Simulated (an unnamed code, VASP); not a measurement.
# Cross-check of HfO2 between VASP and the unnamed code, part 2 of 3

Wanted: the spread between two codes on one cell, functional and k mesh. The cell is taken from a series of runs on this material, whose earlier steps may have relaxed, scaled, displaced or heated it; both programs get it as it stands.

VASP 6.6.1 and the unnamed code.

So far: Set-up; VASP: zone-centre phonons, PBEsol, pair 1.

### 2. VASP: zone-centre phonons, PBEsol, pair 1 (continued)

Level of this step: PBEsol; plane waves and PAW (O, Hf_pv) (VASP).

Numbers of over 12 decimals in the logs are rounded to 6 here.

OUTCAR, selected parts (step 2):

```text
ion  position               nearest neighbor table
   1  0.247  0.247  0.247-   3 2.15   3 2.15   3 2.15   3 2.24
   2  0.753  0.753  0.753-   3 2.15   3 2.15   3 2.15   3 2.24
   3  0.000  0.000  0.000-   2 2.15   2 2.15   2 2.15   1 2.15   1 2.15   1 2.15   2 2.24   1 2.24

  LATTYP: Found a trigonal (rhomboedric) cell.
 ALAT       =     3.6264276701
 COS(alpha) =     0.5448409064

 Subroutine GETGRP returns: Found 12 space group operations
 (whereof 12 operations were pure point group operations)

The static configuration has the point symmetry D_3d.

 Found     65 irreducible k-points:

   k-points           NKPTS =     65   k-points in BZ     NKDIM =     65   number of bands    NBANDS=     17

   dimension x,y,z NGX =    30 NGY =   30 NGZ =   30
   dimension x,y,z NGXF=    60 NGYF=   60 NGZF=   60

   ENCUT  =  600.0 eV  44.10 Ry    6.64 a.u.   7.24  7.24  7.24*2*pi/ulx,y,z

   NELECT =      22.0000    total number of electrons

 k-points in reciprocal lattice and weights: Automatic mesh
   0.00000000  0.00000000  0.00000000       0.002
   0.12500000 -0.00000000 -0.00000000       0.012
   0.25000000 -0.00000000 -0.00000000       0.012
   0.37500000 -0.00000000 -0.00000000       0.012
   0.50000000 -0.00000000 -0.00000000       0.006
   0.12500000  0.12500000 -0.00000000       0.012
   0.25000000  0.12500000 -0.00000000       0.023
   0.37500000  0.12500000 -0.00000000       0.023
   0.50000000  0.12500000 -0.00000000       0.023
[...]
-0.37500000  0.50000000  0.37500000       0.012
   0.50000000  0.50000000  0.50000000       0.002

 average (electrostatic) potential at core
       1 -69.3140       2 -69.3140       3 -36.5792

  Total        0.4897009      0.4897009      0.4897009     -0.6444963     -0.6444963     -0.6444963
  in kB       25.0035168     25.0035168     25.0035168    -32.9071803    -32.9071803    -32.9071803
  external PRESSURE =      25.0035168 kB  Pullay stress =       0.0000000 kB

  energy-cutoff  :      600.00
  volume of cell :       31.38
      direct lattice vectors                 reciprocal lattice vectors
     0.116364311  2.562951130  2.562951130    -0.208902729  0.199829956  0.199829956
     2.562951130  0.116364311  2.562951130     0.199829956 -0.208902729  0.199829956
     2.562951130  2.562951130  0.116364311     0.199829956  0.199829956 -0.208902729

 POSITION                                       TOTAL-FORCE (eV/Angst)
 -----------------------------------------------------------------------------------
      1.29418      1.29418      1.29418         0.025018      0.025018      0.025018
      3.94809      3.94809      3.94809        -0.025018     -0.025018     -0.025018
      0.00000      0.00000      0.00000        -0.000000      0.000000      0.000000
 -----------------------------------------------------------------------------------
    total drift:                                0.000000      0.000000      0.000000

 MACROSCOPIC STATIC DIELECTRIC TENSOR (including local field effects in DFT)
 ------------------------------------------------------
           5.326720    -0.042947    -0.042947
          -0.042947     5.326720    -0.042947
          -0.042947    -0.042947     5.326720
 ------------------------------------------------------

 PIEZOELECTRIC TENSOR (including local field effects)  for field in x, y, z        (C/m^2)
          XX          YY          ZZ          XY          YZ          ZX
  --------------------------------------------------------------------------------
  x     0.00000     0.00000     0.00000     0.00000     0.00000     0.00000
  y     0.00000     0.00000     0.00000     0.00000     0.00000     0.00000
  z     0.00000     0.00000     0.00000     0.00000     0.00000     0.00000

 BORN EFFECTIVE CHARGES (including local field effects) (in |e|, cummulative output)
 ---------------------------------------------------------------------------------
 ion    1
    1    -2.76412     0.04596     0.04596
    2     0.04596    -2.76412     0.04596
    3     0.04596     0.04596    -2.76412
 ion    2
    1    -2.76412     0.04596     0.04596
    2     0.04596    -2.76412     0.04596
    3     0.04596     0.04596    -2.76412
 ion    3
    1     5.52824    -0.09192    -0.09192
    2    -0.09192     5.52824    -0.09192
    3    -0.09192    -0.09192     5.52824

 Eigenvectors and eigenvalues of the dynamical matrix
 ----------------------------------------------------

   1 f  =   18.065577 THz   113.509366 2PiTHz  602.602775 cm-1    74.713188 meV
             X         Y         Z           dx          dy          dz
      1.294181  1.294181  1.294181     0.506450   -0.013160   -0.493290
      3.948086  3.948086  3.948086    -0.506450    0.013160    0.493290
      0.000000  0.000000  0.000000     0.000000    0.000000    0.000000

   2 f  =   18.065577 THz   113.509366 2PiTHz  602.602775 cm-1    74.713188 meV
             X         Y         Z           dx          dy          dz
      1.294181  1.294181  1.294181    -0.277203    0.577200   -0.299997
      3.948086  3.948086  3.948086     0.277203   -0.577200    0.299997
      0.000000  0.000000  0.000000     0.000000    0.000000    0.000000

   3 f  =   17.618380 THz   110.699547 2PiTHz  587.685901 cm-1    72.863733 meV
             X         Y         Z           dx          dy          dz
      1.294181  1.294181  1.294181     0.408248    0.408248    0.408248
      3.948086  3.948086  3.948086    -0.408248   -0.408248   -0.408248
      0.000000  0.000000  0.000000    -0.000000    0.000000   -0.000000

   4 f  =    8.361790 THz    52.538674 2PiTHz  278.919283 cm-1    34.581568 meV
             X         Y         Z           dx          dy          dz
      1.294181  1.294181  1.294181     0.336153    0.188653   -0.524805
      3.948086  3.948086  3.948086     0.336153    0.188653   -0.524805
      0.000000  0.000000  0.000000    -0.201254   -0.112946    0.314200

   5 f  =    8.361790 THz    52.538674 2PiTHz  278.919283 cm-1    34.581568 meV
             X         Y         Z           dx          dy          dz
      1.294181  1.294181  1.294181     0.411915   -0.497074    0.085159
      3.948086  3.948086  3.948086     0.411915   -0.497074    0.085159
      0.000000  0.000000  0.000000    -0.246613    0.297598   -0.050985

   6 f  =    6.237332 THz    39.190310 2PiTHz  208.054986 cm-1    25.795519 meV
             X         Y         Z           dx          dy          dz
      1.294181  1.294181  1.294181     0.375925    0.375925    0.375925
      3.948086  3.948086  3.948086     0.375925    0.375925    0.375925
      0.000000  0.000000  0.000000    -0.225153   -0.225153   -0.225153

   7 f/i=    0.000479 THz     0.003007 2PiTHz    0.015965 cm-1     0.001979 meV
             X         Y         Z           dx          dy          dz
      1.294181  1.294181  1.294181    -0.159207   -0.159207   -0.159207
      3.948086  3.948086  3.948086    -0.159207   -0.159207   -0.159207
      0.000000  0.000000  0.000000    -0.531639   -0.531638   -0.531639

   8 f/i=    0.000518 THz     0.003252 2PiTHz    0.017263 cm-1     0.002140 meV
             X         Y         Z           dx          dy          dz
      1.294181  1.294181  1.294181     0.191479   -0.198196    0.006716
      3.948086  3.948086  3.948086     0.191479   -0.198196    0.006716
      0.000000  0.000000  0.000000     0.639652   -0.662088    0.022436

   9 f/i=    0.000518 THz     0.003252 2PiTHz    0.017263 cm-1     0.002140 meV
             X         Y         Z           dx          dy          dz
      1.294181  1.294181  1.294181     0.118306    0.106673   -0.224979
      3.948086  3.948086  3.948086     0.118306    0.106673   -0.224979
      0.000000  0.000000  0.000000     0.395210    0.356350   -0.751560

 MACROSCOPIC STATIC DIELECTRIC TENSOR IONIC CONTRIBUTION
 ------------------------------------------------------
          28.353151     4.885408     4.885408
           4.885408    28.353151     4.885408
           4.885408     4.885408    28.353151
 ------------------------------------------------------

 ELASTIC MODULI CONTR FROM IONIC RELAXATION (kBar)
 Direction    XX          YY          ZZ          XY          YZ          ZX
 --------------------------------------------------------------------------------
 XX         -40.8813    -39.6722    -39.6722     47.0332     22.0499     46.7241
 YY         -39.6722    -40.8813    -39.6722     46.7241     47.0332     22.0499
 ZZ         -39.6722    -39.6722    -40.8813     22.0499     46.7241     47.0332
 XY          47.0332     46.7241     22.0499   -377.1316    132.7902    132.7902
 YZ          22.0499     47.0332     46.7241    132.7902   -377.1316    132.7902
 ZX          46.7241     22.0499     47.0332    132.7902    132.7902   -377.1316
 --------------------------------------------------------------------------------

 PIEZOELECTRIC TENSOR IONIC CONTR  for field in x, y, z        (C/m^2)
          XX          YY          ZZ          XY          YZ          ZX
  --------------------------------------------------------------------------------
  x    -0.00000     0.00000    -0.00000    -0.00000    -0.00000     0.00000
  y     0.00000     0.00000     0.00000     0.00000    -0.00000    -0.00000
  z     0.00000     0.00000     0.00000     0.00000    -0.00000     0.00000
```

### 3. The unnamed code: zone-centre phonons, PBEsol, pair 1

The unnamed code runs on its PAW soft_1 files.

The same cell, functional and mesh now go to the unnamed code, which takes its cutoff from its data sets.

Contents of input.yaml:

```yaml
crystal:
  lattice:
    - [0.1163643108, 2.5629511304, 2.5629511304]
    - [2.5629511304, 0.1163643108, 2.5629511304]
    - [2.5629511304, 2.5629511304, 0.1163643108]
  atoms:
    - { symbol: O, position: [0.2468742291, 0.2468742291, 0.2468742291] }
    - { symbol: O, position: [0.7531257709, 0.7531257709, 0.7531257709] }
    - { symbol: Hf, position: [0.0, 0.0, 0.0] }
kpoints:
  mp_grid: { grid: [8, 8, 8] }
hamiltonian:
  xc: pbesol
  pseudopotentials: { kind: paw, paw: { folder: soft_1 }, xc_functional: pbe }
scf:
  occupations: { method: fixed }
output:
  eigenvalues: true
phonons:
  method: dfpt
  dielectric: true
  rigid_motions: translations
```

Launch:

```bash
> dft run input.yaml --threads 4 --pin off --max-ram 10240MiB --backend cpu --events-out ev --progress --plain --runs-dir out
```

Log:

```text
Engine: dft, x86_64-unknown-linux-gnu
Pseudopotentials: kind: paw
Pseudopotential: O, paw, valence charge 6, recommended cutoff 420 eV (normal), soft_1/O.paw
Pseudopotential: Hf, paw, valence charge 26, recommended cutoff 420 eV (normal), soft_1/Hf.paw
Functional definition: PBEsol
  exchange = pbesol_x
  correlation = pbesol_c
Crystal: 3 atoms, lattice volume = 31.379 Å³
Basis set: ecut = 420 eV, 611 PW (Γ), exchange–correlation on 50×50×50 points (8 copies of the dense FFT grid, shifted against one another)
Bands: 23, of which v1, the nominal top of the filled ones, is band 19 counted from 1 (18 counted from 0)
Symmetry: 12 space group operations
k-points: 150 of 512 (irreducible under 2 space group operations, time reversal used)
Non-local potential: O, projectors of the file, l = 0: 2, l = 1: 2, l = 2: 1
Non-local potential: Hf, projectors of the file, l = 0: 3, l = 1: 2, l = 2: 2, l = 3: 3
PAW form: soft (Blöchl's): semilocal exchange-correlation on the pseudo side does not see the compensation charge
PAW frozen core: O, regenerated for the run's functional, and the local potential with it (the file was generated under x = pbe(κ = 0.804, μ = 0.219515), c = pbe(β = 0.066725))
PAW frozen core: Hf, regenerated for the run's functional, and the local potential with it (the file was generated under x = pbe(κ = 0.804, μ = 0.219515), c = pbe(β = 0.066725))
PAW one-centre angular grid: O, 110 points (default); XC on 64 Gauss nodes
PAW one-centre angular grid: Hf, 590 points (default); XC on 64 Gauss nodes
Initial density: superposition of atomic densities (chi_scale 0.1, normalization cell, long waves kept (reshape's long-wave potential 0.00 eV rms))
Initial wavefunctions: pseudopotential atomic-orbital guess
Functional: x = pbesol(κ = 0.804, μ = 0.123457), c = pbesol(β = 0.046)
SCF iter   1: F=—  HF=-16726.397486 eV  |F-HF|=—  |Δ(HF+E_count)|=         —  Δρ=9.11e-2  dr2=1.95e0  ethr=3.10e-3  ⟨swp⟩=4.1  Hψ=11398  notcnv=0  defer=292
preconditioner: auto → none  [insulator: Δε(μ)=3.131 eV  Ē_g=19.377 eV  n_scr=14 (ndim 8)  ℏωp=39.8 eV  f_vac=0.000  ε∞_Penn≈5.2]
SCF iter   2: F=—  HF=-16725.875699 eV  |F-HF|=—  |Δ(HF+E_count)|=   5.22e-1  Δρ=3.73e-2  dr2=3.71e-1  ethr=3.10e-3  ⟨swp⟩=2.1  Hψ=8082  notcnv=0  defer=262
SCF iter   3: F=—  HF=-16725.805906 eV  |F-HF|=—  |Δ(HF+E_count)|=   6.98e-2  Δρ=2.63e-2  dr2=1.15e-1  ethr=9.76e-4  ⟨swp⟩=2.0  Hψ=5999  notcnv=0  defer=300
SCF iter   4: F=—  HF=-16725.788113 eV  |F-HF|=—  |Δ(HF+E_count)|=   1.78e-2  Δρ=5.77e-3  dr2=5.05e-3  ethr=3.02e-4  ⟨swp⟩=2.8  Hψ=6825  notcnv=0  defer=300
SCF iter   5: F=—  HF=-16725.791086 eV  |F-HF|=—  |Δ(HF+E_count)|=   2.97e-3  Δρ=2.64e-3  dr2=7.36e-4  ethr=1.33e-5  ⟨swp⟩=2.0  Hψ=6944  notcnv=0  defer=300
SCF iter   6: F=—  HF=-16725.791381 eV  |F-HF|=—  |Δ(HF+E_count)|=   2.95e-4  Δρ=2.34e-4  dr2=6.00e-6  ethr=1.94e-6  ⟨swp⟩=2.0  Hψ=5700  notcnv=0  defer=300
SCF iter   7: F=—  HF=-16725.791382 eV  |F-HF|=—  |Δ(HF+E_count)|=   1.12e-6  Δρ=2.44e-5  dr2=1.17e-7  ethr=1.58e-8  ⟨swp⟩=2.0  Hψ=6197  notcnv=0  defer=2
SCF iter   8: F=—  HF=-16725.791380 eV  |F-HF|=—  |Δ(HF+E_count)|=   2.08e-6  Δρ=4.55e-6  dr2=3.69e-9  ethr=3.07e-10  ⟨swp⟩=2.0  Hψ=6141  notcnv=0  defer=2
SCF iter   9: F=—  HF=-16725.791380 eV  |F-HF|=—  |Δ(HF+E_count)|=   2.43e-9  Δρ=7.12e-7  dr2=8.05e-11  ethr=1.00e-12  ⟨swp⟩=7.1  Hψ=25930  notcnv=0
SCF iter  10: F=-16725.791380 eV  HF=-16725.791380 eV  |F-HF|=3.64e-12  |Δ(HF+E_count)|=  3.64e-12  Δρ=4.54e-8  dr2=2.96e-13  ethr=1.00e-12  ⟨swp⟩=6.5  Hψ=18883  notcnv=0
SCF 1 converged in 10 iterations: F = -16725.791380 eV  dr2 = 2.96e-13
  greatest PAW one-centre occupation: 0.999 electrons in one spin orbital (limit 2), on the Hf atom at site 2 (counted from 0), in its partial waves of l = 3
NSCF: frozen V_eff on 5 k-points
DFPT response loops at Γ: preconditioner auto → none (the input reference at scf.mixing.eps_inf says where Resta's filter doesn't serve); β = 0.50; Broyden in place of MSR1
SCF converged after 10 iterations
Free energy (F): -16725.791380 eV
Harris-Foulkes:  -16725.791380 eV  (|F-HF|=3.64e-12)
Internal energy: -16725.791380 eV  (E = F + TS)
E sigma→0 (E₀):  -16725.791380 eV
Fermi energy:    15.389315 eV
--- Per-component energies (eV) ---
  E_band       = 31.318592
  E_kinetic    = 744.935447
  E_local      = -6874.001668  (includes V_loc(G=0)·N_el)
  E_nonlocal   = 176.922274
  E_hartree    = 3287.013386
  E_xc         = -406.674261
  E_vxc        = -437.124635  (∫ρ·V_xc dr)
  E_paw        = -7893.475470  (= ΣΔE_a)
  E_vpaw       = -153.441278  (= ΣTr[D̂ρ^β])
  E_aug_tail   = 0.001697  (compensation charges beyond the density's cutoff)
  E_ewald      = -5761.834417
  E_core_change = 1.321632  (= ΣΔE_core)
  E_smearing   = -0.000000  (= −TS)
  E_closure    = 0.000000  (closes the sum)
  Σ components = -16725.791380   (vs F -16725.791380, Δ=0.00e0)
--- Band table (eV; the first three rows and the last of 150) ---
  k-point 0: bands = [... 15 lower, 9.8060, 14.7063, 14.7063, 14.8596, 19.2637, 19.2637, 21.2827, 25.9238]
  k-point 1: bands = [... 15 lower, 10.2667, 14.2180, 14.4074, 14.5043, 19.5567, 19.6379, 21.9039, 25.6114]
  k-point 2: bands = [... 15 lower, 11.3305, 13.2570, 13.8550, 13.9180, 19.9469, 20.2418, 22.5200, 25.0760]
  k-point 149: bands = [... 15 lower, 12.3115, 12.5293, 13.4818, 13.4818, 19.9294, 19.9294, 21.9153, 24.2501]
--- Phonons (Γ-DFPT): 2 representative perturbations + reference, on 150 of 512 k-points (Σ response iterations 9) ---
  k mesh reduced under 2 symmetry operations, with k and −k counted as one. Each operation leaves every solved perturbation unchanged. A smaller set is not considered because the run solves the response to a homogeneous field
  ASR residual: 1.845e-5 → 0.000e0 eV/Å²; symmetrization residual: 7.018e-7 eV/Å²
  ASR residual per site (eV/Å²): 1.84e-5 1.84e-5 5.13e-6
  Γ frequencies (cm⁻¹): 0.00 0.00 0.00 211.54 281.68 281.68 591.18 605.32 605.32
  ε∞ (high-frequency dielectric tensor):
        5.389403    -0.043901    -0.043901
       -0.043901     5.389403    -0.043901
       -0.043901    -0.043901     5.389403
  ε⁰ (static dielectric tensor: ions relaxed, cell fixed):
       33.454895     4.661248     4.661248
        4.661248    33.454895     4.661248
        4.661248     4.661248    33.454895
  ε⁰ − ε∞ (ionic part):
       28.065492     4.705150     4.705150
        4.705150    28.065492     4.705150
        4.705150     4.705150    28.065492
  softest optical mode at Γ: 211.54 cm⁻¹; the repairs (sum rule, projections) moved no ω² at Γ by more than (0.71 cm⁻¹)²
  Born effective charges Z* (e; rows j = field, columns β = displacement):
    site 0:
        -2.78549    0.04608    0.04608
         0.04608   -2.78549    0.04608
         0.04608    0.04608   -2.78549
    site 1:
        -2.78549    0.04608    0.04608
         0.04608   -2.78549    0.04608
         0.04608    0.04608   -2.78549
    site 2:
         5.57099   -0.09215   -0.09215
        -0.09215    5.57099   -0.09215
        -0.09215   -0.09215    5.57099
  Z* charge neutrality: 5.568e-6 e pre-enforcement
  k-mesh period / interband length: 27.7 Å / 1.36 Å = 20.38 at k = (0.0000, 0.0000, 0.0000), direct gap 4.404 eV — 14 or more, which is no proof of convergence
  optical modes at Γ without the LO–TO term, one row a degenerate level:
      ω (cm⁻¹)  modes    IR ((D/Å)²/amu)
        211.54      1            24.6716
        281.68      2            54.5380
        591.18      1             0.0000
        605.32      2             0.0000
  optical modes at Γ + LO–TO along q̂ = [1.0000, 0.0000, 0.0000]:
      ω (cm⁻¹)  modes    IR ((D/Å)²/amu)
        234.06      1            25.3718
        281.68      1            27.2690
[...]
optical modes at Γ + LO–TO along q̂ = [0.0000, 1.0000, 0.0000]:
      ω (cm⁻¹)  modes    IR ((D/Å)²/amu)
[...]
591.18      1             0.0000
        605.32      2             0.0000
        634.27      1            26.5688
  optical modes at Γ + LO–TO along q̂ = [0.0000, 0.0000, 1.0000]:
      ω (cm⁻¹)  modes    IR ((D/Å)²/amu)
        234.06      1            25.3718
        281.68      1            27.2690
        591.18      1             0.0000
        605.32      2             0.0000
        634.27      1            26.5688
```

It took 12 s on 4 threads of Intel Xeon Platinum 8559C (Emerald Rapids), shared host; peak memory 0.77 GiB.

### 4. Differences

Known differences besides the potentials themselves: fixed occupations in the unnamed code, narrow Gaussian smearing in VASP; the data sets hold 38 valence electrons in the unnamed code (on its PAW soft_1 files) and 22 in VASP; the cutoff is 420 eV in the unnamed code and 600 eV in VASP; the unnamed code makes its cores anew for this functional, VASP keeps those of its PBE data sets. Total energies have different zeros and are not compared.

The two programs side by side:

```
                                     quantity  unnamed  VASP  difference
                                        ε∞ xx    5.39   5.33     +1.18 %
                                        ε∞ yy    5.39   5.33     +1.18 %
                                        ε∞ zz    5.39   5.33     +1.18 %
 Born charge of O1 (mean of the diagonal) (e)   -2.79  -2.76       -0.02
Born charge of Hf3 (mean of the diagonal) (e)    5.57   5.53       +0.04
                        optical mode 1 (cm⁻¹)   211.5  208.1     +1.68 %
                   optical mode 2 to 3 (cm⁻¹)   281.7  278.9     +0.99 %
                        optical mode 4 (cm⁻¹)   591.2  587.7     +0.59 %
                   optical mode 5 to 6 (cm⁻¹)   605.3  602.6     +0.45 %
```

Modes are paired by rising frequency, not by their patterns, so a pair may set unlike modes beside each other; they are those without the splitting of longitudinal modes.

(Part 2 of 3 ends here.)

[Lines on the potential files, build, host, timing and source positions are cut from VASP's logs without a mark.]

[Logs are printed without paths, hosts, clocks, repeated set-up lines and the standing remarks that a program may print on its own settings, such as how far it seeks lower states.]

[Hosts, paths, dates, database ids (printed as entryN), source tags and the programs' standing remarks are cut or masked in the printed files.]

[VASP runs that did not converge can be left out without a line of their own.]
